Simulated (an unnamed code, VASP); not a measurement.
# ZnS: VASP beside the unnamed code, part 2 of 2

Aim: how closely do two programs agree when they are given the same cell, functional and k mesh? The cell is taken from a series of runs on this material, whose earlier steps may have relaxed, scaled, displaced or heated it; both programs get it as it stands.

VASP 6.6.1 and the unnamed code.

So far: Set-up; VASP: zone-centre phonons, PBE.

## Step 3: unnamed code: zone-centre phonons, PBE

Level of this step: the unnamed code beside VASP: Kohn-Sham DFT, plane waves, PBE (unnamed code).

The unnamed code runs on its PAW soft_1 files.

The same cell, functional and mesh now go to the unnamed code, which takes its cutoff from its data sets.

Contents of input.yaml:

```yaml
crystal:
  lattice:
    - [0.0, 2.6673942413, 2.7835938767]
    - [2.6673942413, 0.0, 2.7835938767]
    - [2.6673942413, 2.6673942413, 0.0]
  atoms:
    - { symbol: S, position: [0.0, 0.0, 0.0] }
    - { symbol: Zn, position: [0.75, 0.75, 0.75] }
kpoints:
  mp_grid: { grid: [12, 12, 12] }
hamiltonian:
  xc: pbe
  pseudopotentials: { kind: paw, paw: { folder: soft_1 } }
scf:
  occupations: { method: fixed }
output:
  eigenvalues: true
phonons:
  method: dfpt
  dielectric: true
  rigid_motions: translations
```

Run with:

```
> dft run input.yaml --threads 4 --pin off --max-ram 10240MiB --backend cpu --events-out ev --progress --plain --runs-dir out
```

Numbers of over 12 decimals in the logs are rounded to 6 here.

Log:

```text
Engine: dft, aarch64-unknown-linux-gnu
Pseudopotentials: kind: paw
Pseudopotential: S, paw, valence charge 6, recommended cutoff 420 eV (normal), soft_1/S.paw
Pseudopotential: Zn, paw, valence charge 12, recommended cutoff 420 eV (normal), soft_1/Zn.paw
Functional definition: PBE
  parameter kappa = 0.804
  parameter beta = 0.066725
  exchange = pbe_x(kappa = kappa, mu = beta*pi^2/3)
  correlation = pbe_c(beta = beta)
Crystal: 2 atoms, lattice volume = 39.610 Å³
Basis set: ecut = 420 eV, 781 PW (Γ), exchange–correlation on 54×54×54 points (8 copies of the dense FFT grid, shifted against one another)
Bands: 13, of which v1, the nominal top of the filled ones, is band 9 counted from 1 (8 counted from 0)
Symmetry: 8 space group operations
k-points: 868 of 1728 (irreducible under 1 space group operation, time reversal used)
Non-local potential: S, projectors of the file, l = 0: 2, l = 1: 2, l = 2: 1
Non-local potential: Zn, projectors of the file, l = 0: 2, l = 1: 2, l = 2: 3, l = 3: 1
PAW form: soft (Blöchl's): semilocal exchange-correlation on the pseudo side does not see the compensation charge
PAW one-centre angular grid: S, 110 points (default); XC on 64 Gauss nodes
PAW one-centre angular grid: Zn, 590 points (default); XC on 64 Gauss nodes
Initial density: superposition of atomic densities (chi_scale 0.1, normalization cell, long waves kept (reshape's long-wave potential 0.00 eV rms))
Initial wavefunctions: pseudopotential atomic-orbital guess
Functional: x = pbe(κ = 0.804, μ = 0.219515), c = pbe(β = 0.066725)
SCF iter   1: F=—  HF=-4222.820946 eV  |F-HF|=—  |Δ(HF+E_count)|=         —  Δρ=4.13e-2  dr2=4.12e-1  ethr=3.10e-3  ⟨swp⟩=5.1  Hψ=67708  notcnv=0  defer=1687
preconditioner: auto → none  [insulator: Δε(μ)=2.232 eV  Ē_g=12.529 eV  n_scr=14 (ndim 8)  ℏωp=25.0 eV  f_vac=0.000  ε∞_Penn≈5.0]
SCF iter   2: F=—  HF=-4222.738000 eV  |F-HF|=—  |Δ(HF+E_count)|=   8.29e-2  Δρ=1.44e-2  dr2=4.56e-2  ethr=2.29e-3  ⟨swp⟩=2.0  Hψ=26935  notcnv=0  defer=1690
SCF iter   3: F=—  HF=-4222.730314 eV  |F-HF|=—  |Δ(HF+E_count)|=   7.69e-3  Δρ=1.04e-2  dr2=2.11e-2  ethr=2.54e-4  ⟨swp⟩=2.0  Hψ=19966  notcnv=0  defer=1734
SCF iter   4: F=—  HF=-4222.726902 eV  |F-HF|=—  |Δ(HF+E_count)|=   3.41e-3  Δρ=2.46e-3  dr2=1.72e-3  ethr=1.17e-4  ⟨swp⟩=2.0  Hψ=26910  notcnv=0  defer=1734
SCF iter   5: F=—  HF=-4222.726837 eV  |F-HF|=—  |Δ(HF+E_count)|=   6.50e-5  Δρ=6.31e-4  dr2=8.95e-5  ethr=9.56e-6  ⟨swp⟩=2.2  Hψ=18888  notcnv=0  defer=1736
SCF iter   6: F=—  HF=-4222.726874 eV  |F-HF|=—  |Δ(HF+E_count)|=   3.80e-5  Δρ=9.68e-5  dr2=1.70e-6  ethr=4.97e-7  ⟨swp⟩=2.7  Hψ=19817  notcnv=0  defer=1041
SCF iter   7: F=—  HF=-4222.726875 eV  |F-HF|=—  |Δ(HF+E_count)|=   3.17e-7  Δρ=1.19e-5  dr2=3.62e-8  ethr=9.43e-9  ⟨swp⟩=2.0  Hψ=17652  notcnv=0
SCF iter   8: F=—  HF=-4222.726875 eV  |F-HF|=—  |Δ(HF+E_count)|=   1.05e-8  Δρ=8.76e-7  dr2=2.75e-10  ethr=2.01e-10  ⟨swp⟩=2.0  Hψ=18326  notcnv=0
SCF iter   9: F=-4222.726875 eV  HF=-4222.726875 eV  |F-HF|=4.27e-11  |Δ(HF+E_count)|=  8.82e-11  Δρ=3.16e-7  dr2=1.72e-11  ethr=1.00e-12  ⟨swp⟩=9.1  Hψ=84650  notcnv=0
SCF 1 converged in 9 iterations: F = -4222.726875 eV  dr2 = 1.72e-11
  greatest PAW one-centre occupation: 0.983 electrons in one spin orbital (limit 2), on the Zn atom at site 1 (counted from 0), in its partial waves of l = 2
NSCF: frozen V_eff on 3 k-points
DFPT response loops at Γ: preconditioner auto → none (the input reference at scf.mixing.eps_inf says where Resta's filter doesn't serve); β = 0.50; Broyden in place of MSR1
── the response to a field inside a basis, on 12×12×12 k-points: an SCF that follows is theirs, and a resumed run solves both again ──
Bands: 10, of which v1, the nominal top of the filled ones, is band 9 counted from 1 (8 counted from 0)
k-points: 468 of 1728 (irreducible under 2 space group operations, time reversal used)
Initial density: handed on by an earlier stage of this run
Initial wavefunctions: pseudopotential atomic-orbital guess (no wavefunctions were taken with the density)
Eigensolver: Dense (468 Hₖ)
SCF iter   1: F=—  HF=-4222.727319 eV  |F-HF|=—  |Δ(HF+E_count)|=         —  Δρ=3.63e-4  dr2=1.89e-5  ethr=1.00e-1
preconditioner: auto → none  [insulator: Δε(μ)=2.188 eV  Ē_g=9.847 eV  n_scr=14 (ndim 8)  ℏωp=25.0 eV  f_vac=0.026  ε∞_Penn≈7.5]
SCF iter   2: F=—  HF=-4222.727315 eV  |F-HF|=—  |Δ(HF+E_count)|=   4.27e-6  Δρ=4.07e-4  dr2=2.83e-5  ethr=1.05e-7
SCF iter   3: F=—  HF=-4222.727330 eV  |F-HF|=—  |Δ(HF+E_count)|=   1.55e-5  Δρ=3.79e-4  dr2=3.34e-5  ethr=1.05e-7
SCF iter   4: F=-4222.727314 eV  HF=-4222.727314 eV  |F-HF|=1.62e-8  |Δ(HF+E_count)|=   1.64e-5  Δρ=1.70e-5  dr2=5.69e-8  ethr=1.05e-7
SCF 1 converged in 4 iterations: F = -4222.727314 eV  dr2 = 5.69e-8
DFPT response loops at Γ: mixed as the last ones told, above
SCF converged after 9 iterations
Free energy (F): -4222.726875 eV
Harris-Foulkes:  -4222.726875 eV  (|F-HF|=4.27e-11)
Internal energy: -4222.726875 eV  (E = F + TS)
E sigma→0 (E₀):  -4222.726875 eV
Fermi energy:    5.770958 eV
--- Per-component energies (eV) ---
  E_band       = 4.111858
  E_kinetic    = 253.134742
  E_local      = -2269.528898  (includes V_loc(G=0)·N_el)
  E_nonlocal   = 854.775498
  E_hartree    = 864.712496
  E_xc         = -167.332479
  E_vxc        = -133.702232  (∫ρ·V_xc dr)
  E_paw        = -2506.487937  (= ΣΔE_a)
  E_vpaw       = -429.991767  (= ΣTr[D̂ρ^β])
  E_aug_tail   = -0.000256  (compensation charges beyond the density's cutoff)
  E_ewald      = -1252.000040
  E_smearing   = -0.000000  (= −TS)
  E_closure    = 0.000000  (closes the sum)
  Σ components = -4222.726875   (vs F -4222.726875, Δ=0.00e0)
--- Band table (eV; the first three rows and the last of 868) ---
  k-point 0: bands = [... 5 lower, -0.1032, 5.6077, 5.7710, 5.7710, 7.7987, 12.1003, 12.1042, 12.1042]
  k-point 1: bands = [... 5 lower, -0.1047, 5.1200, 5.5985, 5.7082, 8.2671, 12.0092, 12.2294, 12.2308]
  k-point 2: bands = [... 5 lower, -0.1076, 4.0372, 5.4025, 5.5459, 8.9112, 12.0320, 12.5032, 12.5298]
  k-point 867: bands = [... 5 lower, 0.0914, 0.4614, 4.7393, 4.9779, 8.9849, 12.4758, 12.8079, 14.5739]
--- Phonons (Γ-DFPT): 4 representative perturbations + reference, on 868 of 1728 k-points (Σ response iterations 12) ---
  k mesh reduced under 1 symmetry operation, with k and −k counted as one. Each operation leaves every solved perturbation unchanged. A smaller set is not considered because the run solves the response to a homogeneous field
  ASR residual: 2.621e-4 → 0.000e0 eV/Å²; symmetrization residual: 6.572e-6 eV/Å²
  ASR residual per site (eV/Å²): 5.08e-5 2.62e-4
  Γ frequencies (cm⁻¹): 0.00 0.00 0.00 266.15 266.15 271.48
  ε∞ (high-frequency dielectric tensor):
        5.880467     0.000000     0.000000
        0.000000     5.880467     0.000000
        0.000000     0.000000     6.052101
  ε⁰ (static dielectric tensor: ions relaxed, cell fixed):
        9.012963     0.000000    -0.000000
        0.000000     9.012963    -0.000000
       -0.000000    -0.000000     9.413612
  ε⁰ − ε∞ (ionic part):
        3.132496     0.000000    -0.000000
        0.000000     3.132496    -0.000000
       -0.000000    -0.000000     3.361511
  softest optical mode at Γ: 266.15 cm⁻¹; the repairs (sum rule, projections) moved no ω² at Γ by more than (1.19 cm⁻¹)²
  Born effective charges Z* (e; rows j = field, columns β = displacement):
    site 0:
        -1.96018    0.00000    0.00000
         0.00000   -1.96018   -0.00000
         0.00000   -0.00000   -2.07127
    site 1:
         1.96018    0.00000   -0.00000
         0.00000    1.96018    0.00000
         0.00000    0.00000    2.07127
  Z* charge neutrality: 9.879e-4 e pre-enforcement
  solved inside a basis spanned on kpoints, on 12×12×12 k-points, its susceptibility summed on 16×16×16: ε∞ is read to err by 1.5e-2, Z* by 1.3e-2 e (field_mesh: kpoints solves on kpoints); Z* is corrected for what the basis lacks
  optical modes at Γ without the LO–TO term, one row a degenerate level:
      ω (cm⁻¹)  modes    IR ((D/Å)²/amu)
        266.15      2             8.2416
        271.48      1             4.6011
  optical modes at Γ + LO–TO along q̂ = [1.0000, 0.0000, 0.0000]:
      ω (cm⁻¹)  modes    IR ((D/Å)²/amu)
        266.15      1             4.1208
        271.48      1             4.6011
        329.49      1             4.1208
  optical modes at Γ + LO–TO along q̂ = [0.0000, 1.0000, 0.0000]:
      ω (cm⁻¹)  modes    IR ((D/Å)²/amu)
        266.15      1             4.1208
        271.48      1             4.6011
        329.49      1             4.1208
  optical modes at Γ + LO–TO along q̂ = [0.0000, 0.0000, 1.0000]:
      ω (cm⁻¹)  modes    IR ((D/Å)²/amu)
        266.15      2             8.2416
        338.58      1             4.6011
```

The job ended after 2 min (4 threads of Arm Neoverse V1, shared host; peak memory 1.9 GiB).

Reading the cycles: dr2 is the Hartree energy of the density residual (eV), the measure of convergence; HF is the Harris–Foulkes estimate of the energy, which meets the free energy F at convergence.

## Step 4: Differences

Known differences besides the potentials themselves: fixed occupations in the unnamed code, narrow Gaussian smearing in VASP; VASP's response is taken on the typed mesh, the unnamed code refines its own for the field response alone; the cutoff is 420 eV in the unnamed code and 500 eV in VASP. Total energies have different zeros and are not compared.

Both answers:

```
                                     quantity  unnamed  VASP  difference
                                        ε∞ xx    5.88   5.87     +0.13 %
                                        ε∞ yy    5.88   5.87     +0.13 %
                                        ε∞ zz    6.05   6.04     +0.22 %
 Born charge of S1 (mean of the diagonal) (e)   -2.00  -2.01       +0.02
Born charge of Zn2 (mean of the diagonal) (e)    2.00   2.01       -0.02
                   optical mode 1 to 2 (cm⁻¹)   266.1  267.2     -0.40 %
                        optical mode 3 (cm⁻¹)   271.5  272.6     -0.40 %
```

Modes are paired by rising frequency, not by their patterns, so a pair may set unlike modes beside each other; they are those without the splitting of longitudinal modes.

## Step 5: Outcome

```yaml
r_m_s_difference_of_the_optical_zone_centre_modes_each_program_s_sorted_by_frequency_zone_centre_phonons_pbe: 1.1 cm⁻¹
```

**Reading.** The r.m.s. difference of the optical zone-centre modes, each program's sorted by frequency is 1.1 cm⁻¹ (zone-centre phonons, PBE). Such differences can come from data sets, numerical settings and the points named under the comparisons, not from the functional's error against experiment.

[Lines on the potential files, build, host, timing and source positions are cut from VASP's logs without a mark.]

[Logs are printed without paths, hosts, clocks, repeated set-up lines and the standing remarks that a program may print on its own settings, such as how far it seeks lower states.]

[Hosts, paths, dates, database ids (printed as entryN), source tags and the programs' standing remarks are cut or masked in the printed files.]

[VASP runs that did not converge can be left out without a line of their own.]
